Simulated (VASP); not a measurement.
# YSi2 (P6/mmm) in VASP: further runs

The runs below take YSi2 through single point, with PBEsol.

Program: VASP 6.6.1. These are calculated values, not measurements. Logs are shortened: lines on timing, memory, paths and dates and some standing lists are left out, and cuts for length are marked.

## 1. The cell of the first run

The structure is hexagonal, space group P6/mmm (No. 191). Conventional cell: a = 3.855 Å, b = 3.855 Å, c = 4.167 Å, α = 90.00°, β = 90.00°, γ = 120.00°. Y (site symmetry 6/mmm) has 12 Si at 3.05 Å and 6 Y at 3.86 Å within 4.0 Å. Si (site symmetry -6m2) has 3 Si at 2.23 Å within 2.9 Å.

## 2. Single point, PBEsol (17.88 Å³/atom)

Contents of INCAR:

```
SYSTEM = YSi2
PREC = Accurate
ENCUT = 520
EDIFF = 1E-6
ISMEAR = -1
SIGMA = 0.05
LREAL = .False.
LASPH = .True.
NELM = 100
ALGO = Normal
ISIF = 2
LWAVE = .False.
LCHARG = .False.
GGA = PS
NBANDS = 16
```

Contents of KPOINTS:

```
regular mesh
0
Gamma
  12 12 10
  0 0 0
```

Contents of POSCAR:

```
YSi2
1.0
    3.8553661561      0.0000000000      0.0000000000
   -1.9276830780      3.3388450320      0.0000000000
    0.0000000000      0.0000000000      4.1674180176
Y Si
1 2
Direct
    0.0000000000      0.0000000000      0.0000000000
    0.3333333333      0.6666666667      0.5000000000
    0.6666666667      0.3333333333      0.5000000000
```

Potentials or basis: VASP PAW PBE potentials, release 64 (Y_sv, Si).

Command:

```console
> cat potpaw_PBE.64/Y_sv/POTCAR potpaw_PBE.64/Si/POTCAR > POTCAR
> mpirun -np 1 vasp_std > vasp.out
```

OUTCAR:

```text
SYSTEM = YSi2
   PREC = Accurate
   ENCUT = 520
   EDIFF = 1E-6
   ISMEAR = -1
   LREAL = .False.
   LASPH = .True.
   NELM = 100
   ISIF = 2
   GGA = PS

 ion  position               nearest neighbor table
   1  0.000  0.000  0.000-   2 3.05   3 3.05   2 3.05   3 3.05   2 3.05   2 3.05   3 3.05   3 3.05
                             3 3.05   3 3.05   2 3.05   2 3.05
   2  0.333  0.667  0.500-   3 2.23   3 2.23   3 2.23   1 3.05   1 3.05   1 3.05   1 3.05   1 3.05
                             1 3.05
   3  0.667  0.333  0.500-   2 2.23   2 2.23   2 2.23   1 3.05   1 3.05   1 3.05   1 3.05   1 3.05
                             1 3.05

  LATTYP: Found a hexagonal cell.
 ALAT       =     3.8553661561
 C/A-ratio  =     1.0809396174

  Lattice vectors:

 A1 = (   3.8553661561,   0.0000000000,   0.0000000000)
 A2 = (  -1.9276830780,   3.3388450320,   0.0000000000)
 A3 = (   0.0000000000,   0.0000000000,   4.1674180176)

Analysis of symmetry for initial positions (statically):
=====================================================================
 Subroutine PRICEL returns:
 Original cell was already a primitive cell.

 Routine SETGRP: Setting up the symmetry group for a
 hexagonal supercell.

 Subroutine GETGRP returns: Found 24 space group operations
 (whereof 24 operations were pure point group operations)
 out of a pool of 24 trial point group operations.

The static configuration has the point symmetry D_6h.

Analysis of symmetry for dynamics (positions and initial velocities):
=====================================================================
 Subroutine PRICEL returns:
 Original cell was already a primitive cell.

 Routine SETGRP: Setting up the symmetry group for a
 hexagonal supercell.

 Subroutine GETGRP returns: Found 24 space group operations
 (whereof 24 operations were pure point group operations)
 out of a pool of 24 trial point group operations.

The dynamic configuration has the point symmetry D_6h.

 Subroutine INISYM returns: Found 24 space group operations
 (whereof 24 operations are pure point group operations),
 and found     1 'primitive' translations

----------------------------------------------------------------------------------------

                                     Primitive cell

  volume of cell :      53.6450

  direct lattice vectors                    reciprocal lattice vectors
     3.855366156  0.000000000  0.000000000     0.259378736  0.149752383  0.000000000
    -1.927683078  3.338845032  0.000000000     0.000000000  0.299504766  0.000000000
     0.000000000  0.000000000  4.167418018     0.000000000  0.000000000  0.239956730

  length of vectors
     3.855366156  3.855366156  4.167418018     0.299504766  0.299504766  0.239956730

  position of ions in fractional coordinates (direct lattice)
     0.000000000  0.000000000  0.000000000
     0.333333333  0.666666667  0.500000000
     0.666666667  0.333333333  0.500000000

  ion indices of the primitive-cell ions
   primitive index   ion index
                 1           1
                 2           2
                 3           3

----------------------------------------------------------------------------------------

 KPOINTS: regular mesh

Automatic generation of k-mesh.
 Grid dimensions read from file:
 generate k-points for:   12   12   10

 Generating k-lattice:

  Cartesian coordinates                     Fractional coordinates (reciprocal lattice)
     0.021614895  0.012479365  0.000000000     0.083333333  0.000000000  0.000000000
     0.000000000  0.024958730  0.000000000     0.000000000  0.083333333  0.000000000
     0.000000000  0.000000000  0.023995673     0.000000000  0.000000000  0.100000000

  Length of vectors
     0.024958730  0.024958730  0.023995673

  Shift w.r.t. Gamma in fractional coordinates (k-lattice)
     0.000000000  0.000000000  0.000000000

 Subroutine IBZKPT returns following result:
 ===========================================

 Found    114 irreducible k-points:

 Following reciprocal coordinates:
            Coordinates               Weight
  0.000000  0.000000  0.000000      1.000000
  0.083333 -0.000000  0.000000      6.000000
  0.166667  0.000000  0.000000      6.000000
  0.250000 -0.000000  0.000000      6.000000
  0.333333 -0.000000  0.000000      6.000000
  0.416667  0.000000  0.000000      6.000000
[... 16 lines left out ...]
  0.250000 -0.000000  0.100000     12.000000
  0.333333 -0.000000  0.100000     12.000000
 [... further k-points ...]
   k-points           NKPTS =    114   k-points in BZ     NKDIM =    114   number of bands    NBANDS=     16
   number of dos      NEDOS =    301   number of ions     NIONS =      3
   total plane-waves  NPLWV =  28800
   dimension x,y,z NGX =    30 NGY =   30 NGZ =   32
   dimension x,y,z NGXF=    60 NGYF=   60 NGZF=   64
   ions per type =               1   2
   NGX,Y,Z   is equivalent  to a cutoff of  12.94, 12.94, 12.77 a.u.
   NGXF,Y,Z  is equivalent  to a cutoff of  25.87, 25.87, 25.53 a.u.
 SYSTEM =  YSi2
   PREC   = accura    normal or accurate (medium, high low for compatibility)
   ISTART =      0    job   : 0-new  1-cont  2-samecut
   ICHARG =      2    charge: 1-file 2-atom 10-const
   ISPIN  =      1    spin polarized calculation?
   LNONCOLLINEAR =      F non collinear calculations
   LSORBIT =      F    spin-orbit coupling
   LASPH  =      T    aspherical Exc in radial PAW
   ENCUT  =  520.0 eV  38.22 Ry    6.18 a.u.   7.17  7.17  7.75*2*pi/ulx,y,z
   NELM   =    100;   NELMIN=  2; NELMDL= -5     # of ELM steps
   EDIFF  = 0.1E-05   stopping-criterion for ELM
   LREAL  =      F    real-space projection
   EDIFFG = 0.1E-04   stopping-criterion for IOM
   NSW    =      0    number of steps for IOM
   IBRION =     -1    ionic relax: 0-MD 1-quasi-New 2-CG
   NFREE  =      0    steps in history (QN), initial steepest desc. (CG)
   ISIF   =      2    stress and relaxation
   ISYM   =      2    0-nonsym 1-usesym 2-fastsym
   POTIM  = 0.5000    time-step for ionic-motion
   TEBEG  =    0.0;   TEEND  =   0.0 temperature during run
   PSTRESS=    0.0 pullay stress
   NELECT =      19.0000    total number of electrons
   NUPDOWN=      -1.0000    fix difference up-down
   EMIN   =  10.00;   EMAX   =-10.00  energy-range for DOS
   EFERMI =   0.00;   METHOD = LEGACY
   ISMEAR =    -1;   SIGMA  =   0.05  broadening in eV -4-tet -1-fermi 0-gaus
   EFERMI_NEDOS =   21; number of points for ismear=-14 and -15
   IALGO  =     38    algorithm
   IMIX   =      4    mixing-type and parameters
     AMIX     =   0.40;   BMIX     =  1.00
     AMIX_MAG =   1.60;   BMIX_MAG =  1.00
  volume/ion in A,a.u.               =      17.88       120.67
  Fermi-wavevector in a.u.,A,eV,Ry     =   1.158288  2.188846 18.253984  1.341630
  Thomas-Fermi vector in A             =   2.294891
   LORBIT       =      0    0 simple, 1 ext, 2 COOP (PROOUT), +10 PAW based schemes
   GGA     = PS    functional components
   LHFCALC =     F    Hartree Fock is set to
   AEXX    =    0.0000 exact exchange contribution
   IVDW    =     0    specifies the selected vdW correction
   LEPSILON=     F    determine dielectric tensor
   LRPA    =     F    only Hartree local field effects (RPA)
 non-spin polarized calculation
  energy-cutoff  :      520.00
  volume of cell :       53.64
 maximum number of plane-waves:      1476
 NGX is ok and might be reduce to    30
   NGX = 15   NGY = 15   NGZ = 15

 number of electron      19.0000000 magnetization

 Free energy of the ion-electron system (eV)
  ---------------------------------------------------
  ext. energy  EPLUGINS =         0.00000000
  ---------------------------------------------------
  free energy    TOTEN  =       -19.93702398 eV

  energy without entropy =      -19.92279514  energy(sigma->0) =      -19.92990956

 E-fermi :   7.6779     XC(G=0): -10.9099

 val. band max:        7.6768771319   @ k =   0.0833   0.0833   0.5000
 cond. band min:       7.6786523268   @ k =   0.3333   0.0833   0.5000
 fundamental gap:      0.0017751949
 Fermi energy:         7.6778683969

 k-point     1 :       0.0000    0.0000    0.0000
  band No.  band energies     occupation
      1     -34.8387      2.00000
      2     -14.9590      2.00000
      3     -14.8072      2.00000
      4     -14.8072      2.00000
      5      -5.1672      2.00000
      6       4.3593      2.00000
[... 8 lines left out ...]
     15      10.9638      0.00000
     16      10.9638      0.00000

 k-point     2 :       0.0833   -0.0000    0.0000
  band No.  band energies     occupation
      1     -34.8374      2.00000
      2     -14.9557      2.00000
      3     -14.8271      2.00000
      4     -14.8115      2.00000
      5      -5.0699      2.00000
      6       3.7891      2.00000
[... 8 lines left out ...]
     15      10.9427      0.00000
     16      11.1769      0.00000

 k-point     3 :       0.1667    0.0000    0.0000
  band No.  band energies     occupation
      1     -34.8338      2.00000
      2     -14.9467      2.00000
      3     -14.8807      2.00000
      4     -14.8231      2.00000
      5      -4.7830      2.00000
      6       2.6616      2.00000
[... 8 lines left out ...]
     15      10.7817      0.00000
     16      11.7827      0.00000

 k-point     4 :       0.2500   -0.0000    0.0000
  band No.  band energies     occupation
      1     -34.8289      2.00000
      2     -14.9525      2.00000
      3     -14.9343      2.00000
      4     -14.8390      2.00000
      5      -4.3206      2.00000
      6       1.4445      2.00000
[... 8 lines left out ...]
     15      11.6259      0.00000
     16      12.6594      0.00000
[... 324 lines left out ...]
 k-point    22 :       0.1667    0.0000    0.1000
  band No.  band energies     occupation
      1     -34.8334      2.00000
      2     -14.9612      2.00000
      3     -14.8788      2.00000
      4     -14.8221      2.00000
      5      -4.7179      2.00000
      6       2.6871      2.00000
[... 8 lines left out ...]
     15      10.7267      0.00000
     16      11.4492      0.00000

 k-point    23 :       0.2500   -0.0000    0.1000
  band No.  band energies     occupation
      1     -34.8285      2.00000
      2     -14.9547      2.00000
      3     -14.9430      2.00000
      4     -14.8379      2.00000
      5      -4.2688      2.00000
      6       1.4621      2.00000
[... 8 lines left out ...]
     15      11.6115      0.00000
     16      12.3969      0.00000

 k-point    24 :       0.3333   -0.0000    0.1000
  band No.  band energies     occupation
      1     -34.8235      2.00000
      2     -15.0201      2.00000
      3     -14.9337      2.00000
      4     -14.8536      2.00000
      5      -3.6709      2.00000
      6       0.2870      2.00000
[... 8 lines left out ...]
     15      12.7200      0.00000
     16      13.5949      0.00000

 [... further k-points ...]
[... 5 lines left out ...]
  --------------------------------------------------------------------------------------
  -------------------------------------------------------------------------------------
  Total        4.0402070      4.0402070     -1.3299784      0.0000000     -0.0000000     -0.0000000
  in kB      120.6660906    120.6660906    -39.7215508      0.0000000     -0.0000000     -0.0000000
  external PRESSURE =      67.2035435 kB  Pullay stress =       0.0000000 kB

 VOLUME and BASIS-vectors are now :
 -----------------------------------------------------------------------------
  energy-cutoff  :      520.00
  volume of cell :       53.64
      direct lattice vectors                 reciprocal lattice vectors
     3.855366156  0.000000000  0.000000000     0.259378736  0.149752383  0.000000000
    -1.927683078  3.338845032  0.000000000     0.000000000  0.299504766  0.000000000
     0.000000000  0.000000000  4.167418018     0.000000000  0.000000000  0.239956730

 POSITION                                       TOTAL-FORCE (eV/Angst)
 -----------------------------------------------------------------------------------
      0.00000      0.00000      0.00000        -0.000000      0.000000     -0.000000
     -0.00000      2.22590      2.08371         0.000000     -0.000000     -0.000000
      1.92768      1.11295      2.08371         0.000000      0.000000      0.000000
 -----------------------------------------------------------------------------------
    total drift:                                0.000000     -0.000000      0.000000

  FREE ENERGIE OF THE ION-ELECTRON SYSTEM (eV)
  ---------------------------------------------------
  free  energy   TOTEN  =       -19.9370239821 eV

  energy  without entropy=      -19.9227951372  energy(sigma->0) =      -19.92990956
```

It took 98 s on 1 thread of Intel Xeon 6975P-C (Granite Rapids), shared host; peak memory 0.26 GiB.

Results:

```yaml
Free_energy: -19.9370 eV
Pressure: 6.7 GPa
Band_gap_on_the_k_mesh: zero (an odd number of electrons rules out a gap without spin polarisation)
```

Stress tensor (GPa, compression positive):
```
12.07  0.00  0.00
 0.00 12.07  0.00
 0.00  0.00 -3.97
```

Caveat: the cell stands under pressure; the PAW data sets were made with another functional, which shifts forces and pressure a little.

## 3. Single point, PBEsol (zz strain of +2 %)

Contents of INCAR:

```
PREC = Accurate
ENCUT = 520
EDIFF = 1E-7
ISMEAR = -1
SIGMA = 0.05
LREAL = F
LASPH = T
NELM = 60
ALGO = Normal
ISIF = 2
LWAVE = F
LCHARG = F
GGA = PS
NBANDS = 16
```

Contents of KPOINTS:

```
Automatic mesh
0
Gamma
  12 12 10
```

Contents of POSCAR:

```
YSi2
1.0
    3.8300011707      0.0000000000      0.0000000000
   -1.9150005853      3.3168783103      0.0000000000
    0.0000000000      0.0000000000      4.2228000000
Y Si
1 2
Direct
    0.0000000000      0.0000000000      0.0000000000
    0.3333333333      0.6666666667      0.5000000000
    0.6666666667      0.3333333333      0.5000000000
```

Potentials or basis: VASP PAW PBE potentials, release 64 (Y_sv, Si).

Command:

```console
> cat potpaw_PBE.64/Y_sv/POTCAR potpaw_PBE.64/Si/POTCAR > POTCAR
> mpirun -np 1 vasp_std > vasp.out
```

It took 98 s on 1 thread of Intel Xeon 6975P-C (Granite Rapids), shared host; peak memory 0.25 GiB.

It converged, with:

```
Free energy            : -19.8589 eV
Pressure               : 7.5 GPa
Band gap on the k mesh : zero (an odd number of electrons rules out a gap without spin polarisation)
```

Stress tensor (GPa, compression positive):
```
13.91  0.00  0.00
 0.00 13.91  0.00
 0.00  0.00 -5.40
```

Levels at points of the mesh, in eV from the Fermi level:
| k point | band 6 | band 7 | band 8 | band 9 | band 10 | band 11 | band 12 | band 13 |
| --- | --- | --- | --- | --- | --- | --- | --- | --- |
| (0.00, 0.00, 0.00) | -3.34 | -3.27 | -3.27 | -2.10 | 0.23 | 1.21 | 1.21 | 2.49 |
| (0.50, 0.00, 0.00) | -9.17 | -4.13 | -3.44 | -2.63 | 0.20 | 1.19 | 1.94 | 2.66 |
| (0.00, 0.00, 0.50) | -6.54 | -2.62 | -2.62 | -0.82 | -0.82 | 0.67 | 0.67 | 1.16 |
| (0.50, 0.00, 0.50) | -8.31 | -4.73 | -3.55 | -3.32 | -0.37 | 2.41 | 3.94 | 4.18 |

Caveat: the cell differs from its parent crystal (zz strain of +2 %); the cell stands under pressure; the PAW data sets were made with another functional, which shifts forces and pressure a little.

## 4. Single point, PBEsol (18.58 Å³/atom)

This run uses another cell than the first one, of 18.58 Å³/atom.

Contents of INCAR:

```
SYSTEM = YSi2
PREC = Accurate ; ENCUT = 520
EDIFF = 1E-7 ; ISMEAR = -1
SIGMA = 0.05 ; LREAL = .False.
LASPH = .True. ; NELM = 60
ALGO = Normal ; ISIF = 2
LWAVE = .False. ; LCHARG = .True.
GGA = PS ; LELF = .True.
LVHAR = .True. ; NBANDS = 16
```

Contents of KPOINTS:

```
regular mesh
0
Gamma
  12 12 10
  0 0 0
```

Contents of POSCAR:

```
YSi2
1.0
    3.9051183035      0.0000000000      0.0000000000
   -1.9525591517      3.3819316556      0.0000000000
    0.0000000000      0.0000000000      4.2211970848
Y Si
1 2
Direct
    0.0000000000      0.0000000000      0.0000000000
    0.3333333333      0.6666666667      0.5000000000
    0.6666666667      0.3333333333      0.5000000000
```

Command:

```console
> cat potpaw_PBE.64/Y_sv/POTCAR potpaw_PBE.64/Si/POTCAR > POTCAR
> mpirun -np 1 vasp_std > vasp.out
```

Wall time 1.7 min (1 thread of Intel Xeon 6975P-C (Granite Rapids), shared host); peak memory 0.26 GiB.

It converged, with:

| Item | Value |
| --- | --- |
| Free energy | -19.9947 eV |
| Pressure | 2.2 GPa |
| Band gap on the k mesh | zero (an odd number of electrons rules out a gap without spin polarisation) |

Stress tensor (GPa, compression positive):
```
 6.74  0.00  0.00
 0.00  6.74  0.00
 0.00  0.00 -6.91
```

Levels at points of the mesh, in eV from the Fermi level:
| k point | band 7 | band 8 | band 9 | band 10 | band 11 | band 12 | band 13 | band 14 |
| --- | --- | --- | --- | --- | --- | --- | --- | --- |
| (0.00, 0.00, 0.00) | -3.24 | -3.13 | -1.91 | -0.17 | 1.19 | 1.19 | 2.44 | 2.44 |
| (0.50, 0.00, 0.00) | -4.04 | -3.20 | -2.55 | 0.30 | 1.24 | 1.96 | 2.67 | 3.54 |
| (0.00, 0.00, 0.50) | -2.58 | -2.58 | -0.82 | -0.82 | 0.67 | 0.67 | 0.70 | 2.07 |
| (0.50, 0.00, 0.50) | -4.61 | -3.43 | -3.28 | -0.39 | 2.53 | 3.96 | 3.97 | 4.13 |

Caveat: the PAW data sets were made with another functional, which shifts forces and pressure a little.

## 5. The runs side by side

| cell | gap on the mesh (eV) | pressure (GPa) |
| --- | --- | --- |
| a = 3.855, b = 3.855, c = 4.167 Å, angles 90.0, 90.0, 120.0°, 3 atoms | none | 6.7 |
| a = 3.830, b = 3.830, c = 4.223 Å, angles 90.0, 90.0, 120.0°, 3 atoms | none | 7.5 |
| a = 3.905, b = 3.905, c = 4.221 Å, angles 90.0, 90.0, 120.0°, 3 atoms | none | 2.2 |

Alike in all rows: task single point; level PBEsol; potentials or basis VASP PAW PBE potentials, release 64 (Y_sv, Si); no spin polarisation; k mesh 12 × 12 × 10; cutoff (eV) 520; smearing fermi-dirac 0.05 eV.

Caveats: the PAW data sets were made with another functional, which shifts forces and pressure a little; the cell stands under pressure (at least some runs).

Total energies depend on the potentials used, so only differences within one code and one set of settings carry meaning.
